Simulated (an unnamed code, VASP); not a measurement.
## GeF4 (I-43m) in two plane-wave programs

Wanted: the spread between two codes on one cell, functional and k mesh. The two relaxations start from unlike cells of this crystal (the structure described is the unnamed code's start), so only their ends are compared.

Program: the unnamed code. Level of theory: plane waves, with VASP 6.6.1 beside it; PBEsol. Results are calculated unless marked as measured.

**1. The structure**

It takes space group I-43m (No. 217, cubic). Conventional cell: a = 5.312 Å, b = 5.312 Å, c = 5.312 Å, α = 90.00°, β = 90.00°, γ = 90.00°. Nearest to Ge lie 4 F at 1.70 Å. Nearest to F lie 1 Ge at 1.70 Å. Farther neighbours and most contacts between anions are not listed.

**2. VASP: relaxation of cell and atoms, PBEsol**

The relaxed volume is the usual yardstick between codes: in a stiff, nearly cubic crystal its relative difference is about their pressure difference at one cell divided by the bulk modulus.

Lines of VASP's logs that name or quote its potential files are left out.

INCAR reads:

```
SYSTEM = GeF4
PREC = Accurate
ENCUT = 600
EDIFF = 1E-07
NELM = 120
ISMEAR = -1
SIGMA = 0.01
LREAL = .FALSE.
ALGO = Normal
GGA = PS
NBANDS = 27
LORBIT = 11
LWAVE = .FALSE.
LCHARG = .FALSE.
ISIF = 3
IBRION = 2
NSW = 80
EDIFFG = -0.005
LASPH = .TRUE.
GGA_COMPAT = .FALSE.
NELMIN = 4
EFERMI = MIDGAP
KPAR = 2
```

POSCAR reads:

```
GeF4
1.0
   -2.7494110141      2.7494110141      2.7494110141
    2.7494110141     -2.7494110141      2.7494110141
    2.7494110141      2.7494110141     -2.7494110141
Ge F
1 4
Direct
    0.0000000000      0.0000000000      0.0000000000
    0.0000000000      0.6422710418      0.0000000000
    0.3577285817      0.3577285817      0.3577285817
    0.0000000000      0.0000000000      0.6422710418
    0.6422710418      0.0000000000      0.0000000000
```

KPOINTS reads:

```
Automatic mesh
0
Gamma
7 7 7
0 0 0
```

Potentials, in the order of the species: Ge_d and F (PBE family, release 64).

Command:

```console
$ mpirun -np 2 vasp_std
```

Numbers of over 12 decimals in the logs are rounded to 6 here.

Log:

```text
[banner, memory and clock lines left out]
running    2 mpi-ranks, on    1 nodes
 distrk:  each k-point on    1 cores,    2 groups
 distr:  one band on    1 cores,    1 groups

 POSCAR found type information on POSCAR GeF
 POSCAR found :  2 types and       5 ions
|                                                                             |
|               ----> ADVICE to this user running VASP <----                  |
|                                                                             |
|     You enforced a specific xc type in the INCAR file but a different       |
|     [... a line on the potential file left out ...]
|     I HOPE YOU KNOW WHAT YOU ARE DOING!                                     |
|                                                                             |

 LDA part: xc-table for (Slater+PW92), standard interpolation
 POSCAR, INCAR and KPOINTS ok, starting setup
 FFT: planning ... GRIDC
 FFT: planning ... GRID_SOFT
 FFT: planning ... GRID
 WAVECAR not read
 entering main loop
       N       E                     dE             d eps       ncg     rms          rms(c)
DAV:   1     0.517816757711E+03    0.51782E+03   -0.24061E+04  1360   0.311E+03
DAV:   2     0.424580992765E+02   -0.47536E+03   -0.45691E+03  1268   0.908E+02
DAV:   3    -0.232841691545E+02   -0.65742E+02   -0.65370E+02  1182   0.197E+02
DAV:   4    -0.267374627809E+02   -0.34533E+01   -0.34495E+01  1294   0.512E+01
DAV:   5    -0.268061710382E+02   -0.68708E-01   -0.68696E-01  1221   0.708E+00    0.989E+00
DAV:   6    -0.244999905002E+02    0.23062E+01   -0.64244E+00  1491   0.717E+01    0.438E+00
DAV:   7    -0.244457578903E+02    0.54233E-01   -0.65959E-01  1116   0.593E+00    0.232E+00
DAV:   8    -0.244096337757E+02    0.36124E-01   -0.12029E-01  1313   0.401E+00    0.436E-01
DAV:   9    -0.244079480437E+02    0.16857E-02   -0.17821E-02  1427   0.397E+00    0.164E-01
DAV:  10    -0.244085583733E+02   -0.61033E-03   -0.38985E-03  1112   0.467E-01    0.758E-02
DAV:  11    -0.244085894858E+02   -0.31113E-04   -0.21672E-04  1269   0.144E-01    0.417E-02
DAV:  12    -0.244085943480E+02   -0.48622E-05   -0.15292E-05  1375   0.326E-02    0.205E-02
DAV:  13    -0.244085969223E+02   -0.25743E-05   -0.94701E-06  1241   0.677E-02    0.242E-03
DAV:  14    -0.244085969836E+02   -0.61262E-07   -0.57949E-07  1534   0.236E-02
   1 F= -.24408597E+02 E0= -.24408597E+02  d E =-.244086E+02
[... from here on, the cycles between the ionic steps are left out ...]
   2 F= -.24408648E+02 E0= -.24408648E+02  d E =-.512878E-04
   3 F= -.24408648E+02 E0= -.24408648E+02  d E =-.514686E-04
   4 F= -.24408687E+02 E0= -.24408687E+02  d E =-.389457E-04
   5 F= -.24408783E+02 E0= -.24408783E+02  d E =-.134635E-03
   6 F= -.24408954E+02 E0= -.24408954E+02  d E =-.305548E-03
   7 F= -.24409208E+02 E0= -.24409208E+02  d E =-.559334E-03
   8 F= -.24409353E+02 E0= -.24409353E+02  d E =-.704066E-03
   9 F= -.24408900E+02 E0= -.24408900E+02  d E =0.452476E-03
 trial-energy change:    0.000452  1 .order    0.000452   -0.000272    0.001176
 step:   0.3607(harm=  0.3607)  dis= 0.00023  next Energy=   -24.409378 (dE=-0.255E-04)
 bond charge predicted
       N       E                     dE             d eps       ncg     rms          rms(c)
DAV:   1    -0.244103360404E+02   -0.14360E-02   -0.10141E-01  1308   0.398E+00    0.266E-01
DAV:   2    -0.244095599304E+02    0.77611E-03   -0.43679E-03  1255   0.621E-01    0.912E-02
DAV:   3    -0.244094169674E+02    0.14296E-03   -0.22754E-04  1461   0.434E-01    0.345E-02
DAV:   4    -0.244093789634E+02    0.38004E-04   -0.40926E-05  1240   0.345E-01    0.125E-02
DAV:   5    -0.244093780527E+02    0.91078E-06   -0.21301E-05  1549   0.572E-02    0.602E-03
DAV:   6    -0.244093782916E+02   -0.23892E-06   -0.16364E-06  1589   0.316E-02    0.193E-03
DAV:   7    -0.244093784093E+02   -0.11776E-06   -0.25184E-07   741   0.514E-03    0.533E-04
DAV:   8    -0.244093784174E+02   -0.80590E-08   -0.20225E-08   540   0.439E-03
  10 F= -.24409378E+02 E0= -.24409378E+02  d E =-.258989E-04
 curvature:  -0.18 expect dE=-0.137E-06 dE for cont linesearch -0.542E-09
 trial: gam=-0.01190 g(F)=  0.201E-06 g(S)=  0.543E-06 ort = 0.652E-06 (trialstep = 0.161E+01)
 search vector abs. value=  0.749E-06
 reached required accuracy - stopping structural energy minimisation
```

Hardware: 2 MPI ranks of AMD EPYC 9R45 (Zen 5), shared host.

From OUTCAR (step 2):

```text
ion  position               nearest neighbor table
   1  0.000  0.000  0.000-   3 1.70   2 1.70   4 1.70   5 1.70
   2  0.000  0.642  0.000-   1 1.70
   3  0.358  0.358  0.358-   1 1.70
   4  0.000  0.000  0.642-   1 1.70
   5  0.642  0.000  0.000-   1 1.70

  LATTYP: Found a body centered cubic cell.
 ALAT       =     5.4988220282

 Subroutine GETGRP returns: Found 24 space group operations
 (whereof 24 operations were pure point group operations)

The static configuration has the point symmetry T_d .

 Found     20 irreducible k-points:

   k-points           NKPTS =     20   k-points in BZ     NKDIM =     20   number of bands    NBANDS=     27

   dimension x,y,z NGX =    40 NGY =   40 NGZ =   40
   dimension x,y,z NGXF=    80 NGYF=   80 NGZF=   80

   ENCUT  =  600.0 eV  44.10 Ry    6.64 a.u.   9.51  9.51  9.51*2*pi/ulx,y,z

   NELECT =      42.0000    total number of electrons

 k-points in reciprocal lattice and weights: Automatic mesh
   0.00000000  0.00000000  0.00000000       0.003
   0.14285714  0.00000000  0.00000000       0.035
   0.28571429  0.00000000  0.00000000       0.035
   0.42857143  0.00000000  0.00000000       0.035
   0.14285714  0.14285714  0.00000000       0.070
   0.28571429  0.14285714  0.00000000       0.140
   0.42857143  0.14285714  0.00000000       0.070
   0.28571429  0.28571429  0.00000000       0.070
   0.14285714  0.14285714  0.14285714       0.023
[...]
-0.42857143 -0.42857143  0.28571429       0.023
  -0.42857143  0.42857143  0.42857143       0.017

 average (electrostatic) potential at core
       1 -80.6026       2 -80.4181       3 -80.4181       4 -80.4181       5 -80.4181

 E-fermi :  -1.6028

 k-point     1 :       0.0000    0.0000    0.0000
  band No.  band energies     occupation
    ...
     17      -4.7455      2.00000
     18      -4.7455      2.00000
     19      -4.6848      2.00000
     20      -4.6848      2.00000
     21      -4.6848      2.00000
     22       1.1017      0.00000
     23       7.5586      0.00000
     24       8.4750      0.00000
     25       8.4750      0.00000
     26       8.4750      0.00000
    ...

 k-point     2 :       0.1429    0.0000    0.0000
  band No.  band energies     occupation
    ...
     17      -4.8653      2.00000
     18      -4.8066      2.00000
     19      -4.7167      2.00000
     20      -4.6477      2.00000
     21      -4.6299      2.00000
     22       1.3542      0.00000
     23       7.4020      0.00000
     24       8.2370      0.00000
     25       8.3984      0.00000
     26       8.4141      0.00000
    ...

 k-point     3 :       0.2857    0.0000    0.0000
  band No.  band energies     occupation
    ...
     17      -4.9261      2.00000
     18      -4.8422      2.00000
     19      -4.7913      2.00000
     20      -4.5891      2.00000
     21      -4.5313      2.00000
     22       1.9590      0.00000
     23       6.7854      0.00000
     24       7.7151      0.00000
     25       8.2271      0.00000
     26       8.6324      0.00000
    ...

  Total        0.0043307      0.0043307      0.0043307     -0.0000000     -0.0000000      0.0000000
  in kB        0.0857014      0.0857014      0.0857014     -0.0000000     -0.0000000      0.0000000
  external PRESSURE =       0.0857014 kB  Pullay stress =       0.0000000 kB

  energy-cutoff  :      600.00
  volume of cell :       80.96
      direct lattice vectors                 reciprocal lattice vectors
    -2.725248233  2.725248233  2.725248233     0.000000000  0.183469525  0.183469525
     2.725248233 -2.725248233  2.725248233     0.183469525  0.000000000  0.183469525
     2.725248233  2.725248233 -2.725248233     0.183469525  0.183469525  0.000000000

 POSITION                                       TOTAL-FORCE (eV/Angst)
 -----------------------------------------------------------------------------------
      0.00000     -0.00000      0.00000         0.000000      0.000000      0.000000
      1.74175     -1.74175      1.74175         0.000589     -0.000589      0.000589
      0.98349      0.98349      0.98349        -0.000589     -0.000589     -0.000589
     -0.98349      4.46700      0.98349         0.000589      0.000589     -0.000589
     -1.74175      1.74175      1.74175        -0.000589      0.000589      0.000589
 -----------------------------------------------------------------------------------
    total drift:                                0.001400      0.001400      0.001400

  FREE ENERGIE OF THE ION-ELECTRON SYSTEM (eV)
  ---------------------------------------------------
  free  energy   TOTEN  =       -24.4093784174 eV

  energy  without entropy=      -24.4093784174  energy(sigma->0) =      -24.40937842

 reached required accuracy - stopping structural energy minimisation

 total charge
# of ion       s       p       d       tot
------------------------------------------
    1        0.930   1.246  10.537  12.713
    2        1.740   4.339   0.000   6.079
    3        1.740   4.339   0.000   6.079
    4        1.740   4.339   0.000   6.079
    5        1.740   4.339   0.000   6.079
--------------------------------------------------
tot          7.889  18.604  10.537  37.030

[... 3 further parts left out ...]
```

CONTCAR:

```
GeF4
   1.00000000000000
    -2.7252482329052885    2.7252482329052885    2.7252482329052885
     2.7252482329052885   -2.7252482329052885    2.7252482329052885
     2.7252482329052885    2.7252482329052885   -2.7252482329052885
  Ge              F
     1     4
Direct
     0.0000000000000000    0.0000000000000000    0.0000000000000000
     0.0000000000000000    0.6391178493584111    0.0000000000000000
     0.3608817741415914    0.3608817741415914    0.3608817741415914
     1.0000000000000000    0.0000000000000000    0.6391178493584111
     0.6391178493584111    0.0000000000000000    0.0000000000000000
```

The run keeps the 24 symmetry operations of its start, so it cannot find a distortion of lower symmetry.

[end of part 1 of 2]

[Lines on the potential files, build, host, timing and source positions are cut from VASP's logs without a mark.]

[Logs are printed without paths, hosts, clocks, repeated set-up lines and the standing remarks that a program may print on its own settings, such as how far it seeks lower states.]

[Hosts, paths, dates, database ids (printed as entryN), source tags and the programs' standing remarks are cut or masked in the printed files.]

[VASP runs that did not converge can be left out without a line of their own.]
